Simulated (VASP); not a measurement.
# Lattice of Ni3Sn4 across functionals, part 3 of 3

Aim: relax Ni3Sn4 at several levels and hold each cell against experiment. The start is a cell from a database of measured crystal structures.

VASP 6.6.1, plane waves and PAW; the level of theory is named at each step.

So far. Step 3 (Relaxation with PBEsol): It ends at 17.49 Å³/atom, -2.0 % from the start, with -0.02 GPa left. The conventional cell has a = 12.091, b = 4.041 and c = 5.202 Å. Step 4 (Relaxation with r2SCAN): It ends at 17.80 Å³/atom, -0.3 % from the start, with -0.04 GPa left. The conventional cell has a = 12.169, b = 4.069 and c = 5.215 Å.

### 5. Relaxation with r2SCAN + rVV10

This step: r2SCAN with rVV10, spin-polarised from a ferromagnetic start; plane waves and PAW (Ni, Sn_d) (VASP 6.6.1).

LUSE_VDW switches on a nonlocal correlation term for dispersion.

INCAR reads:

```
SYSTEM = Ni3Sn4
PREC = Accurate
ENCUT = 520
EDIFF = 1E-06
NELM = 100
ISMEAR = -1
SIGMA = 0.05
LREAL = .FALSE.
ALGO = Normal
METAGGA = R2SCAN
LUSE_VDW = .TRUE.
IVDW_NL = 2
BPARAM = 11.95
CPARAM = 0.0093
LASPH = .TRUE.
NBANDS = 58
ISPIN = 2
MAGMOM = 1 1 1 0 0 0 0
LMAXMIX = 4
LORBIT = 11
LWAVE = .FALSE.
LCHARG = .FALSE.
KPAR = 8
IBRION = 2
NSW = 60
ISIF = 3
EDIFFG = -0.01
```

POSCAR reads:

```
Ni3Sn4
1.0
    6.1070000000     -2.0300000000      0.0000000000
    6.1070000000      2.0300000000      0.0000000000
   -1.3507765964      0.0000000000      5.0411668874
Ni Sn
3 4
Direct
    0.0000000000      0.0000000000      0.0000000000
    0.2147000000      0.2147000000      0.3369000000
    0.7853000000      0.7853000000      0.6631000000
    0.1718000000      0.1718000000      0.8123000000
    0.8282000000      0.8282000000      0.1877000000
    0.4286000000      0.4286000000      0.6864000000
    0.5714000000      0.5714000000      0.3136000000
```

KPOINTS reads:

```
Automatic mesh
0
Gamma
5 5 4
0 0 0
```

PAW data sets: Ni and Sn_d (PBE family, release 64).

Launch:

```console
> mpirun -np 8 vasp_std
```

What it wrote:

```text
[banner, memory and clock lines left out]
running    8 mpi-ranks, on    1 nodes
[...]
[... a notice as in an earlier step ...]

|                                                                             |
|               ----> ADVICE to this user running VASP <----                  |
|                                                                             |
|     You have switched on vdW-DFT.                                           |
|     This routine was written and supplied by Jiri Klimes. We recommend      |
|     that you carefully read and cite the following publications:            |
|       J. Klimes, D.R. Bowler, A. Michelides                                 |
|          J. Phys.: Cond Matt. 22 022201 (2010)                              |
|       J. Klimes, D.R. Bowler, A. Michelides                                 |
|          Phys. Rev. B. 83, 195131 (2011)                                    |
|     and references therein.                                                 |
|                                                                             |

 [... a notice as in an earlier step ...]

 LDA part: xc-table for (None), standard interpolation
 POSCAR, INCAR and KPOINTS ok, starting setup
[...]
entering main loop
       N       E                     dE             d eps       ncg     rms          rms(c)
Total rVV10 correction in eV:      2.1440027    92.2033393
Total rVV10 correction in eV:      2.1440027    92.2033393
Total rVV10 correction in eV:      2.1440027    92.2033393
Total rVV10 correction in eV:      2.1440027    92.2033393
Total rVV10 correction in eV:      2.1440027    92.2033393
Total rVV10 correction in eV:      2.1440027    92.2033393
Total rVV10 correction in eV:      2.1440027    92.2033393
Total rVV10 correction in eV:      2.1440027    92.2033393
DAV:   1     0.825580806116E+03    0.82558E+03   -0.39143E+04  8050   0.249E+03
DAV:   2     0.196276527652E+02   -0.80595E+03   -0.77480E+03  7656   0.640E+02
DAV:   3    -0.138752198658E+03   -0.15838E+03   -0.15358E+03  7854   0.235E+02
DAV:   4    -0.148347486109E+03   -0.95953E+01   -0.95133E+01  8748   0.635E+01
DAV:   5    -0.148643297762E+03   -0.29581E+00   -0.29564E+00 10490   0.104E+01    0.193E+01
Total rVV10 correction in eV:      2.0649775    92.2033399
Total rVV10 correction in eV:      2.0649775    92.2033399
Total rVV10 correction in eV:      2.0649775    92.2033399
Total rVV10 correction in eV:      2.0649775    92.2033399
Total rVV10 correction in eV:      2.0649775    92.2033399
Total rVV10 correction in eV:      2.0649775    92.2033399
Total rVV10 correction in eV:      2.0649775    92.2033399
Total rVV10 correction in eV:      2.0649775    92.2033399
DAV:   6    -0.144085240168E+03    0.45581E+01   -0.59815E+01  8664   0.849E+01    0.294E+01
[...]
Total rVV10 correction in eV:      2.0779398    92.2033389
Total rVV10 correction in eV:      2.0779398    92.2033389
Total rVV10 correction in eV:      2.0779398    92.2033389
Total rVV10 correction in eV:      2.0779398    92.2033389
Total rVV10 correction in eV:      2.0779398    92.2033389
Total rVV10 correction in eV:      2.0779398    92.2033389
Total rVV10 correction in eV:      2.0779398    92.2033389
Total rVV10 correction in eV:      2.0779398    92.2033389
DAV:   1    -0.133965354435E+03   -0.53409E-03   -0.16262E-02  9296   0.104E+00    0.206E-01
Total rVV10 correction in eV:      2.0771008    92.2033390
Total rVV10 correction in eV:      2.0771008    92.2033390
Total rVV10 correction in eV:      2.0771008    92.2033390
Total rVV10 correction in eV:      2.0771008    92.2033390
Total rVV10 correction in eV:      2.0771008    92.2033390
Total rVV10 correction in eV:      2.0771008    92.2033390
Total rVV10 correction in eV:      2.0771008    92.2033390
Total rVV10 correction in eV:      2.0771008    92.2033390
DAV:   2    -0.133966023493E+03   -0.66906E-03   -0.65650E-03  8800   0.893E-01    0.296E-01
Total rVV10 correction in eV:      2.0774784    92.2033390
Total rVV10 correction in eV:      2.0774784    92.2033390
Total rVV10 correction in eV:      2.0774784    92.2033390
Total rVV10 correction in eV:      2.0774784    92.2033390
Total rVV10 correction in eV:      2.0774784    92.2033390
Total rVV10 correction in eV:      2.0774784    92.2033390
Total rVV10 correction in eV:      2.0774784    92.2033390
Total rVV10 correction in eV:      2.0774784    92.2033390
DAV:   3    -0.133964864281E+03    0.11592E-02   -0.30897E-03  9068   0.624E-01    0.568E-02
Total rVV10 correction in eV:      2.0773522    92.2033390
Total rVV10 correction in eV:      2.0773522    92.2033390
Total rVV10 correction in eV:      2.0773522    92.2033390
Total rVV10 correction in eV:      2.0773522    92.2033390
Total rVV10 correction in eV:      2.0773522    92.2033390
Total rVV10 correction in eV:      2.0773522    92.2033390
Total rVV10 correction in eV:      2.0773522    92.2033390
Total rVV10 correction in eV:      2.0773522    92.2033390
DAV:   4    -0.133964894405E+03   -0.30124E-04   -0.32404E-04  9762   0.291E-01    0.797E-02
 hard stop encountered!  aborting job ...
|                                                                             |
|           W    W    AA    RRRRR   N    N  II  N    N   GGGG   !!!           |
|           W    W   A  A   R    R  NN   N  II  NN   N  G    G  !!!           |
|           W    W  A    A  R    R  N N  N  II  N N  N  G       !!!           |
|           W WW W  AAAAAA  RRRRR   N  N N  II  N  N N  G  GGG   !            |
|           WW  WW  A    A  R   R   N   NN  II  N   NN  G    G                |
|           W    W  A    A  R    R  N    N  II  N    N   GGGG   !!!           |
|                                                                             |
|     The electronic self-consistency was not achieved in the given           |
|     number of steps (NELM). The forces and other quantities evaluated       |
|     might not be reliable so examine the results carefully. If you find     |
|     spurious results, we suggest increasing NELM, if you were close to      |
|     convergence or switching to a different ALGO or adjusting the           |
|     density mixing parameters otherwise.                                    |
|                                                                             |

 soft stop encountered!  aborting job ...
```

The job ended after 49 min (8 MPI ranks of Intel Xeon Platinum 8259CL at 2.50GHz (Skylake/Cascade Lake), shared host).

The run was stopped at its time limit, by a STOPCAR file.

By then 7 ionic steps had been finished.

More ranks or a longer limit would be the way on, or going on from the last geometry.

### 6. Relaxation with optB86b-vdW

This step: optB86b-vdW, spin-polarised from a ferromagnetic start; plane waves and PAW (Ni, Sn_d) (VASP 6.6.1).

optB86b-vdW pairs nonlocal correlation with a less repulsive exchange of B86b form.

Changes to INCAR since step 5:

```diff
@@ -9,7 +9,7 @@
 ALGO = Normal
-METAGGA = R2SCAN
+GGA = MK
+AGGAC = 0
 LUSE_VDW = .TRUE.
-IVDW_NL = 2
-BPARAM = 11.95
-CPARAM = 0.0093
+PARAM1 = 0.1234
+PARAM2 = 1
 LASPH = .TRUE.
```

POSCAR is that of step 5.

KPOINTS is that of step 5.

Launch:

```console
> mpirun -np 8 vasp_std
```

What it wrote:

```text
[banner, memory and clock lines left out]
running    8 mpi-ranks, on    1 nodes
[...]
[... a notice as in an earlier step ...]

 [... a notice as in an earlier step ...]

 [... a notice as in an earlier step ...]

 LDA part: xc-table for (Slater+PW92), standard interpolation
 POSCAR, INCAR and KPOINTS ok, starting setup
[...]
entering main loop
       N       E                     dE             d eps       ncg     rms          rms(c)
DAV:   1     0.934366906581E+03    0.93437E+03   -0.38077E+04  8098   0.243E+03
DAV:   2     0.147054975782E+03   -0.78731E+03   -0.75724E+03  7656   0.626E+02
DAV:   3    -0.583780889642E+01   -0.15289E+03   -0.14820E+03  7854   0.227E+02
DAV:   4    -0.150310278106E+02   -0.91932E+01   -0.91147E+01  8762   0.613E+01
[...]
DAV:  15    -0.131749379253E+02   -0.50983E-05   -0.17552E-05  7578   0.276E-02    0.117E-02
DAV:  16    -0.131749369141E+02    0.10113E-05   -0.24974E-06  6516   0.144E-02    0.481E-03
DAV:  17    -0.131749365640E+02    0.35013E-06   -0.76680E-07  4228   0.665E-03
   1 F= -.13174937E+02 E0= -.13157632E+02  d E =-.131749E+02  mag=     0.0001
[... from here on, the cycles between the ionic steps are left out ...]
   2 F= -.13176567E+02 E0= -.13159255E+02  d E =-.163041E-02  mag=     0.0000
   3 F= -.13177067E+02 E0= -.13159754E+02  d E =-.213056E-02  mag=     0.0000
   4 F= -.13177054E+02 E0= -.13159739E+02  d E =-.211706E-02  mag=    -0.0000
   5 F= -.13177063E+02 E0= -.13159746E+02  d E =-.212635E-02  mag=     0.0000
   6 F= -.13177067E+02 E0= -.13159750E+02  d E =-.213002E-02  mag=    -0.0000
   7 F= -.13177805E+02 E0= -.13160534E+02  d E =-.738595E-03  mag=    -0.0000
   8 F= -.13178026E+02 E0= -.13160780E+02  d E =-.959294E-03  mag=    -0.0000
   9 F= -.13177948E+02 E0= -.13160751E+02  d E =-.881848E-03  mag=    -0.0000
  10 F= -.13178076E+02 E0= -.13160844E+02  d E =-.100899E-02  mag=    -0.0000
  11 F= -.13178082E+02 E0= -.13160858E+02  d E =-.101583E-02  mag=    -0.0000
  12 F= -.13178084E+02 E0= -.13160855E+02  d E =-.101738E-02  mag=    -0.0000
  13 F= -.13178323E+02 E0= -.13161106E+02  d E =-.238805E-03  mag=     0.0000
  14 F= -.13178432E+02 E0= -.13161234E+02  d E =-.348080E-03  mag=     0.0000
[...]
N       E                     dE             d eps       ncg     rms          rms(c)
DAV:   1    -0.131791079370E+02   -0.67575E-03   -0.41673E-02  9020   0.121E+00    0.213E-01
DAV:   2    -0.131800235411E+02   -0.91560E-03   -0.79615E-03  8824   0.923E-01    0.341E-01
DAV:   3    -0.131785890232E+02    0.14345E-02   -0.41089E-03  8772   0.677E-01    0.657E-02
 hard stop encountered!  aborting job ...
 [... a notice as in an earlier step ...]

 soft stop encountered!  aborting job ...
```

The job ended after 49 min (8 MPI ranks).

The run was stopped at its time limit, by a STOPCAR file.

By then 14 ionic steps had been finished.

More ranks or a longer limit would be the way on, or going on from the last geometry.

### 7. The cells as a table

This step: relaxed cells at several levels; plane waves and PAW (VASP 6.6.1).

No new run; the numbers come from the runs before.

Lengths are those of the conventional cell; cost is the wall time of each run, as given at its step, times its ranks, without the set-up around it. Results by level, by row:

```csv
level,volume (Å³/atom),change from the start (%),a (Å),b (Å),c (Å),largest site moment (μB),cost (core minutes)
LDA,17.03,-4.6,12,4.001,5.153,0,111
PBEsol,17.49,-2,12.09,4.041,5.202,0,130
r2SCAN,17.8,-0.3,12.17,4.069,5.215,0,293
```

### 8. Results

```
volume, LDA    : 17.03 Å³/atom
volume, PBEsol : 17.49 Å³/atom
volume, r2SCAN : 17.80 Å³/atom
```

For Ni3Sn4 the levels give volumes between 17.03 Å³/atom (LDA) and 17.80 Å³/atom (r2SCAN), a spread of 4.5 %, while the cost of the finished runs spans a factor of 2.6. Against the volume of the start, a cell from experiment, r2SCAN comes nearest (-0.3 %) and LDA lies farthest (-4.6 %); thermal expansion is in that cell alone. Within 2 % of it: r2SCAN. The costs hold the number of ionic steps as well as the price of the functional. Against the listed lengths the levels give a from -1.8 % to -0.4 %, b from -1.5 % to +0.2 % and c from -1.3 % to -0.1 %. All runs lost the moments they were started with, so they describe a non-magnetic state; an order that doesn't fit this cell would change the volume. Within 0.02 Å all end in space group C2/m; the runs can't lower the symmetry of the start. The k-sampling is coarse for a metal, so the Fermi level, moments, pressures and the shape of the cell carry errors. Only the typed magnetic starts were tried, so the magnetic ground state may differ and with it the other results. Not obtained: r2SCAN + rVV10, because the run hit its time limit. Not obtained: optB86b-vdW, because the run hit its time limit. Each is a single relaxation on the plane waves of the start cell, so larger changes of volume carry a basis-set error that was not tested here. Zero-point and thermal expansion are not included.

[Lines on the potential files, build, host, timing and source positions are cut from VASP's logs without a mark.]

[Logs are printed without paths, hosts, clocks, repeated set-up lines and the standing remarks that a program may print on its own settings, such as how far it seeks lower states.]

[Hosts, paths, dates, database ids (printed as entryN), source tags and the programs' standing remarks are cut or masked in the printed files.]

[A measured line is paired with the nearest computed mode of its activity, which favours agreement.]

[In band tables of VASP the shares of atoms and orbitals are scaled to a sum of 1 inside the atoms' spheres.]
